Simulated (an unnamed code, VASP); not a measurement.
# Al2O3 (amorphous Al2O3 at 2.87 g/cm^3): VASP beside the unnamed code

Aim: how closely do two programs agree when they are given the same cell, functional and k mesh? Of the first pair: The cell is taken from a series of runs on this material, whose earlier steps may have relaxed, scaled, displaced or heated it; both programs get it as it stands.

Main program and level: unnamed code; plane waves, with VASP 6.6.1 beside it; PBE.

**1. The structure**

The cell holds 90 atoms: 36 Al and 54 O. Its edges and angles: a = 10.206 Å, b = 10.206 Å, c = 10.206 Å, α = 90.0°, β = 90.0°, γ = 90.0°. As first built, before any earlier steps moved the atoms or strained the cell (in the runner's words): 90 atoms (36 Al, 54 O) placed at random at 2.87 g/cm^3, melted at 5000 K for 10 ps at fixed volume with the Morse and Coulomb pair potential with partial charges (Pedone, Malavasi, Menziani, Cormack and Segre, J. Phys. Chem. B 110, 11780 (2006)). Quenched from 5000 K to 300 K at 50 K/ps and fixed volume, held 5 ps, then minimised at fixed cell.

**2. The unnamed code: single point, PBE, pair 1**

The unnamed code runs on its default PAW (the set named soft_2) files.

With cell and atoms fixed, the geometry can't cause a difference; cores, projectors, grids and the points listed under the comparison can.

The input, input.yaml:

```yaml
crystal:
  lattice:
    - [10.2057, 0.0, 0.0]
    - [0.0, 10.2057, 0.0]
    - [0.0, 0.0, 10.2057]
  atoms:
    - { symbol: Al, position: [0.78834, 0.44451, 0.43145] }
    - { symbol: Al, position: [0.45475, 0.74905, 0.55505] }
    - { symbol: Al, position: [0.1418, 0.77217, 0.05076] }
    - { symbol: Al, position: [0.89806, 0.95559, 0.95615] }
    - { symbol: Al, position: [0.68428, 0.14518, 0.47996] }
    - { symbol: Al, position: [0.66699, 0.89485, 0.38179] }
    - { symbol: Al, position: [0.98958, 0.80398, 0.72195] }
    - { symbol: Al, position: [0.37431, 0.02807, 0.4502] }
    - { symbol: Al, position: [0.7323, 0.67286, 0.61689] }
    - { symbol: Al, position: [0.08269, 0.30588, 0.09292] }
    - { symbol: Al, position: [0.19046, 0.37034, 0.66922] }
    - { symbol: Al, position: [0.50802, 0.31132, 0.13849] }
    - { symbol: Al, position: [0.16413, 0.05394, 0.21407] }
    - { symbol: Al, position: [0.97781, 0.50698, 0.84073] }
    - { symbol: Al, position: [0.19032, 0.78023, 0.45388] }
    - { symbol: Al, position: [0.84907, 0.19529, 0.25183] }
    - { symbol: Al, position: [0.81049, 0.45058, 0.08879] }
    - { symbol: Al, position: [0.42886, 0.4218, 0.85984] }
    - { symbol: Al, position: [0.38407, 0.86302, 0.8671] }
    - { symbol: Al, position: [0.49065, 0.13082, 0.71119] }
    - { symbol: Al, position: [0.61024, 0.01477, 0.1111] }
    - { symbol: Al, position: [0.67882, 0.88128, 0.83662] }
    - { symbol: Al, position: [0.9878, 0.23155, 0.8339] }
    - { symbol: Al, position: [0.84663, 0.7309, 0.14449] }
    - { symbol: Al, position: [0.54235, 0.7468, 0.11775] }
    - { symbol: Al, position: [0.5011, 0.52938, 0.34248] }
    - { symbol: Al, position: [0.23981, 0.66552, 0.7626] }
    - { symbol: Al, position: [0.34167, 0.15751, 0.97472] }
    - { symbol: Al, position: [0.93306, 0.94727, 0.366] }
    - { symbol: Al, position: [0.64977, 0.58331, 0.90622] }
    - { symbol: Al, position: [0.27248, 0.3086, 0.35244] }
    - { symbol: Al, position: [0.06277, 0.53584, 0.26309] }
    - { symbol: Al, position: [0.21027, 0.05594, 0.72603] }
    - { symbol: Al, position: [0.7056, 0.35835, 0.70772] }
    - { symbol: Al, position: [0.34553, 0.55618, 0.07871] }
    - { symbol: Al, position: [0.02894, 0.58319, 0.54283] }
    - { symbol: O, position: [0.44842, 0.62428, 0.2018] }
    - { symbol: O, position: [0.66941, 0.51905, 0.34263] }
    - { symbol: O, position: [0.54575, 0.04775, 0.43652] }
    - { symbol: O, position: [0.47126, 0.59135, 0.95427] }
    - { symbol: O, position: [0.0424, 0.46417, 0.6763] }
    - { symbol: O, position: [0.6962, 0.68332, 0.06538] }
    - { symbol: O, position: [0.90252, 0.70428, 0.59856] }
    - { symbol: O, position: [0.19245, 0.90239, 0.15238] }
    - { symbol: O, position: [0.49596, 0.85541, 0.99194] }
    - { symbol: O, position: [0.84695, 0.28724, 0.76458] }
    - { symbol: O, position: [0.27532, 0.12358, 0.33821] }
    - { symbol: O, position: [0.19904, 0.17528, 0.08082] }
    - { symbol: O, position: [0.85546, 0.88667, 0.7989] }
    - { symbol: O, position: [0.58382, 0.87514, 0.23033] }
    - { symbol: O, position: [0.72835, 0.95751, 0.99424] }
    - { symbol: O, position: [0.13143, 0.64636, 0.36883] }
    - { symbol: O, position: [0.07659, 0.89964, 0.42796] }
    - { symbol: O, position: [0.83451, 0.82606, 0.28732] }
    - { symbol: O, position: [0.56813, 0.98929, 0.76699] }
    - { symbol: O, position: [0.34791, 0.07907, 0.61606] }
    - { symbol: O, position: [0.18557, 0.60783, 0.10488] }
    - { symbol: O, position: [0.94904, 0.49196, 0.41906] }
    - { symbol: O, position: [0.30902, 0.02182, 0.87038] }
    - { symbol: O, position: [0.14922, 0.37874, 0.242] }
    - { symbol: O, position: [0.61817, 0.22298, 0.62428] }
    - { symbol: O, position: [0.13634, 0.21328, 0.74017] }
    - { symbol: O, position: [0.74056, 0.49375, 0.59672] }
    - { symbol: O, position: [0.28872, 0.48784, 0.77312] }
    - { symbol: O, position: [0.37604, 0.38565, 0.03515] }
    - { symbol: O, position: [0.3473, 0.85553, 0.46095] }
    - { symbol: O, position: [0.48301, 0.14395, 0.0796] }
    - { symbol: O, position: [0.79303, 0.00959, 0.45108] }
    - { symbol: O, position: [0.63068, 0.78179, 0.51695] }
    - { symbol: O, position: [0.67219, 0.70832, 0.78124] }
    - { symbol: O, position: [0.9688, 0.10255, 0.93819] }
    - { symbol: O, position: [0.96447, 0.82189, 0.04823] }
    - { symbol: O, position: [0.16492, 0.68712, 0.60667] }
    - { symbol: O, position: [0.41586, 0.24368, 0.82645] }
    - { symbol: O, position: [0.44528, 0.59857, 0.48376] }
    - { symbol: O, position: [0.2394, 0.34956, 0.51126] }
    - { symbol: O, position: [0.779, 0.2717, 0.40198] }
    - { symbol: O, position: [0.10649, 0.92736, 0.71649] }
    - { symbol: O, position: [0.39319, 0.76886, 0.71458] }
    - { symbol: O, position: [0.43355, 0.36457, 0.29197] }
    - { symbol: O, position: [0.71487, 0.11002, 0.20706] }
    - { symbol: O, position: [0.98955, 0.08446, 0.26209] }
    - { symbol: O, position: [0.65103, 0.3883, 0.09619] }
    - { symbol: O, position: [0.25043, 0.761, 0.9136] }
    - { symbol: O, position: [0.91772, 0.57435, 0.16698] }
    - { symbol: O, position: [0.03482, 0.6659, 0.82633] }
    - { symbol: O, position: [0.82272, 0.51242, 0.92097] }
    - { symbol: O, position: [0.59405, 0.43675, 0.81016] }
    - { symbol: O, position: [0.91064, 0.3155, 0.14726] }
    - { symbol: O, position: [0.04988, 0.37331, 0.93534] }
kpoints:
  mp_grid: { grid: [1, 1, 1] }
hamiltonian:
  xc: pbe
scf:
  occupations: { method: fermi_dirac, width: 0.025 }
output:
  forces: true
```

On the command line:

```console
dft run input.yaml --threads 4 --pin off --max-ram 8192MiB --backend cpu --events-out ev --progress --plain --runs-dir out
```

Numbers of over 12 decimals in the logs are rounded to 6 here.

Log:

```text
Engine: dft, aarch64-unknown-linux-gnu
Pseudopotentials: kind: paw
Pseudopotential: Al, paw, valence charge 3, recommended cutoff 420 eV (normal), Al.paw
Pseudopotential: O, paw, valence charge 6, recommended cutoff 420 eV (normal), O.paw
Functional definition: PBE
  parameter kappa = 0.804
  parameter beta = 0.066725
  exchange = pbe_x(kappa = kappa, mu = beta*pi^2/3)
  correlation = pbe_c(beta = beta)
Crystal: 90 atoms, lattice volume = 1062.988 Å³
Basis set: ecut = 420 eV, 20719 PW (Γ), exchange–correlation on 144×144×144 points (8 copies of the dense FFT grid, shifted against one another)
Bands: 306, of which v1, the nominal top of the filled ones, is band 216 counted from 1 (215 counted from 0)
Symmetry: 1 space group operations
Space group: P1 (ITA 1), of the structure as read, at distance tolerance 1.0e-4 Å
k-points: 1
Non-local potential: Al, projectors of the file, l = 0: 2, l = 1: 2, l = 2: 1
Non-local potential: O, projectors of the file, l = 0: 2, l = 1: 2, l = 2: 1
PAW form: soft (Blöchl's): semilocal exchange-correlation on the pseudo side does not see the compensation charge
PAW one-centre angular grid: Al, 110 points (default); XC on 64 Gauss nodes
PAW one-centre angular grid: O, 110 points (default); XC on 64 Gauss nodes
Initial density: superposition of atomic densities (neutral atoms: chi_scale 0, normalization atom), corrected by the library's trained network
Initial wavefunctions: pseudopotential atomic-orbital guess
Functional: x = pbe(κ = 0.804, μ = 0.219515), c = pbe(β = 0.066725)
SCF iter   1: F=—  HF=-50113.208499 eV  |F-HF|=—  |Δ(HF+E_count)|=         —  Δρ=2.12e-3  dr2=6.20e-2  ethr=1.77e-3  ⟨swp⟩=6.0  Hψ=1372  notcnv=0  defer=37
preconditioner: auto → Resta (q_TF=auto, 2.348 Å⁻¹)  ε∞=3.4  [insulator: Δε(μ)=3.267 eV  Ē_g=15.296 eV  σ=0.025 eV  W_gap=1.00  n_scr=250 (ndim 8)  ℏωp=23.7 eV  f_vac=0.055  D(μ)=0.00/eV (n_scr^D=0)  ε∞_Penn≈3.4]
SCF iter   2: F=—  HF=-50113.205286 eV  |F-HF|=—  |Δ(HF+E_count)|=   3.21e-3  Δρ=1.19e-3  dr2=1.55e-2  ethr=1.43e-5  ⟨swp⟩=2.0  Hψ=575  notcnv=0  defer=83
SCF iter   3: F=—  HF=-50113.208048 eV  |F-HF|=—  |Δ(HF+E_count)|=   2.76e-3  Δρ=5.24e-4  dr2=4.30e-3  ethr=3.58e-6  ⟨swp⟩=2.0  Hψ=406  notcnv=0  defer=27
automatic band count: iteration 3 solves 250 bands in place of 306: the levels show a gap, and the empty bands left out lie too high to hold charge; the band table lists the bands solved (type scf.n_extra_bands for more)
SCF iter   4: F=—  HF=-50113.208148 eV  |F-HF|=—  |Δ(HF+E_count)|=   1.00e-4  Δρ=1.45e-4  dr2=2.30e-4  ethr=9.96e-7  ⟨swp⟩=2.0  Hψ=391  notcnv=0  defer=27
SCF iter   5: F=—  HF=-50113.208180 eV  |F-HF|=—  |Δ(HF+E_count)|=   3.21e-5  Δρ=9.41e-5  dr2=7.39e-5  ethr=5.33e-8  ⟨swp⟩=2.0  Hψ=411  notcnv=0  defer=27
SCF iter   6: F=—  HF=-50113.209201 eV  |F-HF|=—  |Δ(HF+E_count)|=   1.02e-3  Δρ=2.56e-5  dr2=6.73e-6  ethr=1.71e-8  ⟨swp⟩=2.0  Hψ=430  notcnv=0  defer=27
SCF iter   7: F=—  HF=-50113.209204 eV  |F-HF|=—  |Δ(HF+E_count)|=   3.24e-6  Δρ=7.55e-6  dr2=6.57e-7  ethr=1.56e-9  ⟨swp⟩=2.0  Hψ=393  notcnv=0  defer=27
SCF iter   8: F=—  HF=-50113.209205 eV  |F-HF|=—  |Δ(HF+E_count)|=   6.73e-7  Δρ=6.51e-6  dr2=3.55e-7  ethr=2.31e-11  ⟨swp⟩=5.0  Hψ=903  notcnv=0
SCF iter   9: F=-50113.209205 eV  HF=-50113.209205 eV  |F-HF|=1.39e-8  |Δ(HF+E_count)|=   3.13e-8  Δρ=1.17e-6  dr2=1.46e-8  ethr=2.31e-11  ⟨swp⟩=2.0  Hψ=866  notcnv=0
SCF 1 converged in 9 iterations: F = -50113.209205 eV  dr2 = 1.46e-8
  greatest PAW one-centre occupation: 0.862 electrons in one spin orbital (limit 2), on the O atom at site 52 (counted from 0), in its partial waves of l = 0
SCF converged after 9 iterations
Free energy (F): -50113.209205 eV
Harris-Foulkes:  -50113.209205 eV  (|F-HF|=1.39e-8)
Internal energy: -50113.209205 eV  (E = F + TS)
E sigma→0 (E₀):  -50113.209205 eV
Fermi energy:    6.217740 eV
--- Per-component energies (eV) ---
  E_band       = -992.457654
  E_kinetic    = 10505.234913
  E_local      = -24592.628031  (includes V_loc(G=0)·N_el)
  E_nonlocal   = 2936.076748
  E_hartree    = 9226.193451
  E_xc         = -5466.422790
  E_vxc        = -6193.512454  (∫ρ·V_xc dr)
  E_paw        = -25397.072627  (= ΣΔE_a)
  E_vpaw       = -2100.147733  (= ΣTr[D̂ρ^β])
  E_aug_tail   = 0.135985  (compensation charges beyond the density's cutoff)
  E_ewald      = -17324.726854
  E_smearing   = -0.000000  (= −TS)
  E_closure    = 0.000000  (closes the sum)
  Σ components = -50113.209205   (vs F -50113.209205, Δ=0.00e0)
--- Forces (eV/Å), atoms counted from 1 ---
  atom   1  Al    -0.68907978    -0.02534888     0.24948717
  atom   2  Al     0.44911469    -0.13007878    -0.37779232
  atom   3  Al    -0.09603988     0.43338797     0.27422438
  atom   4  Al    -0.27223355    -0.13995342    -0.29190919
  atom   5  Al     0.04752369     0.12992261    -0.13541270
  atom   6  Al     0.73923303     0.21777923     0.00522976
  atom   7  Al    -0.17858202    -0.19319245     0.05577496
  atom   8  Al    -0.07231086     0.15040657     0.22464266
  atom   9  Al    -0.05339753    -0.34386451    -0.06420614
  atom  10  Al    -0.30424941    -0.05486019    -0.03078078
  atom  11  Al    -0.02754708     0.13545468     0.18027623
  atom  12  Al     0.26177680     0.17887929    -0.16098528
  atom  13  Al    -0.49547778    -0.10361670     0.09812228
  atom  14  Al    -0.12094025    -0.26439410    -0.32837259
  atom  15  Al    -0.35971702    -0.09756954     0.06946813
  atom  16  Al    -0.04717274    -0.27663148     0.25398358
  atom  17  Al    -0.33135836    -0.19194356     0.01589477
  atom  18  Al     0.12878216     0.33995305     0.54828721
  atom  19  Al     0.05804238     0.09589544    -0.72623057
  atom  20  Al     0.20142885    -0.14445405     0.09957103
  atom  21  Al     0.12964926    -0.00679674     0.07230798
  atom  22  Al     0.51269492     0.19535174     0.33942865
  atom  23  Al    -0.31432617    -0.29553627     0.10691325
  atom  24  Al    -0.03734459     0.46499008    -0.04595859
[...]
atom  83  O      0.37767894     0.29680383    -0.14547967
  atom  84  O     -0.04893055    -0.10207351    -0.14114098
  atom  85  O      0.07163543    -0.47451297    -0.09356263
  atom  86  O      1.11322130     0.70371948     0.34750518
  atom  87  O     -0.61199488     0.07901597     0.26559269
  atom  88  O      0.09959092     0.39898210     0.08436902
  atom  89  O      0.59009101     0.31370501    -0.32236620
  atom  90  O      0.20910310    -0.01999209    -0.18276590
  max |Σ_I F_I| component: 7.09e-5 eV/Å
```

Wall time 10 s (4 threads of Arm Neoverse V1, shared host); peak memory 1.2 GiB.

In the SCF lines HF is the Harris–Foulkes energy and dr2 the Hartree energy of the density residual, in eV; the loop may stop once dr2 is under the threshold and the program's other checks hold. Hψ counts applications of the Hamiltonian.

**3. VASP: single point, PBE, pair 1**

The same cell, functional, mesh and smearing now go to VASP, with its own data sets.

Lines of VASP's logs that name or quote its potential files are left out.

The input, INCAR:

```
SYSTEM = Al2O3
PREC = Accurate
ENCUT = 520
EDIFF = 1E-06
NELM = 120
ISMEAR = -1
SIGMA = 0.025
LREAL = Auto
ALGO = Normal
GGA = PE
NBANDS = 280
LORBIT = 11
LWAVE = .FALSE.
LCHARG = .FALSE.
ISIF = 2
LASPH = .TRUE.
GGA_COMPAT = .FALSE.
EFERMI = MIDGAP
NCORE = 2
```

The input, POSCAR:

```
Al2O3
1.0
   10.2057000000      0.0000000000      0.0000000000
    0.0000000000     10.2057000000      0.0000000000
    0.0000000000      0.0000000000     10.2057000000
Al O
36 54
Direct
    0.7883400000      0.4445100000      0.4314500000
    0.4547500000      0.7490500000      0.5550500000
    0.1418000000      0.7721700000      0.0507600000
    0.8980600000      0.9555900000      0.9561500000
    0.6842800000      0.1451800000      0.4799600000
    0.6669900000      0.8948500000      0.3817900000
    0.9895800000      0.8039800000      0.7219500000
    0.3743100000      0.0280700000      0.4502000000
    0.7323000000      0.6728600000      0.6168900000
    0.0826900000      0.3058800000      0.0929200000
    0.1904600000      0.3703400000      0.6692200000
    0.5080200000      0.3113200000      0.1384900000
    0.1641300000      0.0539400000      0.2140700000
    0.9778100000      0.5069800000      0.8407300000
    0.1903200000      0.7802300000      0.4538800000
    0.8490700000      0.1952900000      0.2518300000
    0.8104900000      0.4505800000      0.0887900000
    0.4288600000      0.4218000000      0.8598400000
    0.3840700000      0.8630200000      0.8671000000
    0.4906500000      0.1308200000      0.7111900000
    0.6102400000      0.0147700000      0.1111000000
    0.6788200000      0.8812800000      0.8366200000
    0.9878000000      0.2315500000      0.8339000000
    0.8466300000      0.7309000000      0.1444900000
    0.5423500000      0.7468000000      0.1177500000
    0.5011000000      0.5293800000      0.3424800000
    0.2398100000      0.6655200000      0.7626000000
    0.3416700000      0.1575100000      0.9747200000
    0.9330600000      0.9472700000      0.3660000000
    0.6497700000      0.5833100000      0.9062200000
    0.2724800000      0.3086000000      0.3524400000
    0.0627700000      0.5358400000      0.2630900000
    0.2102700000      0.0559400000      0.7260300000
    0.7056000000      0.3583500000      0.7077200000
    0.3455300000      0.5561800000      0.0787100000
    0.0289400000      0.5831900000      0.5428300000
    0.4484200000      0.6242800000      0.2018000000
    0.6694100000      0.5190500000      0.3426300000
    0.5457500000      0.0477500000      0.4365200000
    0.4712600000      0.5913500000      0.9542700000
    0.0424000000      0.4641700000      0.6763000000
    0.6962000000      0.6833200000      0.0653800000
    0.9025200000      0.7042800000      0.5985600000
    0.1924500000      0.9023900000      0.1523800000
    0.4959600000      0.8554100000      0.9919400000
    0.8469500000      0.2872400000      0.7645800000
    0.2753200000      0.1235800000      0.3382100000
    0.1990400000      0.1752800000      0.0808200000
    0.8554600000      0.8866700000      0.7989000000
    0.5838200000      0.8751400000      0.2303300000
    0.7283500000      0.9575100000      0.9942400000
    0.1314300000      0.6463600000      0.3688300000
    0.0765900000      0.8996400000      0.4279600000
    0.8345100000      0.8260600000      0.2873200000
    0.5681300000      0.9892900000      0.7669900000
    0.3479100000      0.0790700000      0.6160600000
    0.1855700000      0.6078300000      0.1048800000
    0.9490400000      0.4919600000      0.4190600000
    0.3090200000      0.0218200000      0.8703800000
    0.1492200000      0.3787400000      0.2420000000
    0.6181700000      0.2229800000      0.6242800000
    0.1363400000      0.2132800000      0.7401700000
    0.7405600000      0.4937500000      0.5967200000
    0.2887200000      0.4878400000      0.7731200000
    0.3760400000      0.3856500000      0.0351500000
    0.3473000000      0.8555300000      0.4609500000
    0.4830100000      0.1439500000      0.0796000000
    0.7930300000      0.0095900000      0.4510800000
    0.6306800000      0.7817900000      0.5169500000
    0.6721900000      0.7083200000      0.7812400000
    0.9688000000      0.1025500000      0.9381900000
    0.9644700000      0.8218900000      0.0482300000
    0.1649200000      0.6871200000      0.6066700000
    0.4158600000      0.2436800000      0.8264500000
    0.4452800000      0.5985700000      0.4837600000
    0.2394000000      0.3495600000      0.5112600000
    0.7790000000      0.2717000000      0.4019800000
    0.1064900000      0.9273600000      0.7164900000
    0.3931900000      0.7688600000      0.7145800000
    0.4335500000      0.3645700000      0.2919700000
    0.7148700000      0.1100200000      0.2070600000
    0.9895500000      0.0844600000      0.2620900000
    0.6510300000      0.3883000000      0.0961900000
    0.2504300000      0.7610000000      0.9136000000
    0.9177200000      0.5743500000      0.1669800000
    0.0348200000      0.6659000000      0.8263300000
    0.8227200000      0.5124200000      0.9209700000
    0.5940500000      0.4367500000      0.8101600000
    0.9106400000      0.3155000000      0.1472600000
    0.0498800000      0.3733100000      0.9353400000
```

The input, KPOINTS:

```
Automatic mesh
0
Gamma
1 1 1
0 0 0
```

The projector-augmented-wave data sets are Al and O (PBE family, release 64).

On the command line:

```console
mpirun -np 8 vasp_gam
```

Log:

```text
[banner, memory and clock lines left out]
running    8 mpi-ranks, on    1 nodes
[...]
LDA part: xc-table for (Slater+PW92), standard interpolation
 POSCAR, INCAR and KPOINTS ok, starting setup
[...]
entering main loop
       N       E                     dE             d eps       ncg     rms          rms(c)
DAV:   1     0.366990706607E+04    0.36699E+04   -0.24943E+05   560   0.150E+03
DAV:   2    -0.423379416953E+03   -0.40933E+04   -0.39395E+04   704   0.359E+02
DAV:   3    -0.752765859774E+03   -0.32939E+03   -0.32712E+03   664   0.107E+02
DAV:   4    -0.758916875511E+03   -0.61510E+01   -0.61271E+01   656   0.161E+01
[...]
DAV:  16    -0.660038632104E+03    0.41831E-05   -0.69738E-05   680   0.298E-02    0.121E-02
DAV:  17    -0.660038632288E+03   -0.18365E-06   -0.38354E-05   664   0.152E-02    0.893E-03
DAV:  18    -0.660038631843E+03    0.44479E-06   -0.47494E-06   592   0.511E-03
   1 F= -.66003863E+03 E0= -.66003863E+03  d E =0.000000E+00
```

Hardware: 8 MPI ranks of Intel Xeon Platinum 8488C (Sapphire Rapids), shared host.

OUTCAR, selected parts (step 3):

```text
  FREE ENERGIE OF THE ION-ELECTRON SYSTEM (eV)
  ---------------------------------------------------
  free  energy   TOTEN  =      -660.0386318433 eV

  energy  without entropy=     -660.0386318433  energy(sigma->0) =     -660.03863184

[... 2 further parts left out ...]
[key lines of the parts left out:]
E-fermi :   5.0619
```

The run ends at a pressure of -0.85 GPa, with forces up to 1.4 eV/Å.

**4. Side by side**

Known differences besides the potentials themselves: the cutoff is 420 eV in the unnamed code and 520 eV in VASP (PREC = Accurate, projectors in real space). Total energies have different zeros and are not compared.

The two programs side by side:

```csv
quantity,unnamed code,VASP,difference
gap on the k mesh (eV),3.276,3.268,+0.008
```

Forces on 10 of the 90 atoms, those with the largest forces and the largest differences (eV/Å; atoms numbered as in POSCAR):

```csv
atom,"unnamed code x, y, z","VASP x, y, z"
Al1,"-0.689, -0.025, 0.249","-0.673, -0.053, 0.260"
Al13,"-0.495, -0.104, 0.098","-0.498, -0.074, 0.113"
Al26,"0.320, -0.129, 0.062","0.301, -0.138, 0.036"
Al35,"0.896, 0.006, -0.418","0.881, 0.004, -0.418"
O45,"0.864, 0.626, 0.614","0.879, 0.629, 0.621"
O54,"-0.787, 0.137, 0.689","-0.790, 0.142, 0.687"
O57,"-1.233, -0.040, 0.555","-1.248, -0.038, 0.559"
O58,"0.959, -0.123, -0.944","0.971, -0.123, -0.958"
O71,"0.758, 0.629, 0.548","0.770, 0.632, 0.557"
O86,"1.113, 0.704, 0.348","1.125, 0.723, 0.338"
```

The forces differ by 9.5 meV/Å r.m.s., which is 2.7 % of the r.m.s. force of 0.348 eV/Å (both taken over all components). A gap on the mesh is an upper bound, since the band edges may lie between its points.

(Continued in part 2 of 3.)

[Lines on the potential files, build, host, timing and source positions are cut from VASP's logs without a mark.]

[Logs are printed without paths, hosts, clocks, repeated set-up lines and the standing remarks that a program may print on its own settings, such as how far it seeks lower states.]

[Hosts, paths, dates, database ids (printed as entryN), source tags and the programs' standing remarks are cut or masked in the printed files.]

[VASP runs that did not converge can be left out without a line of their own.]
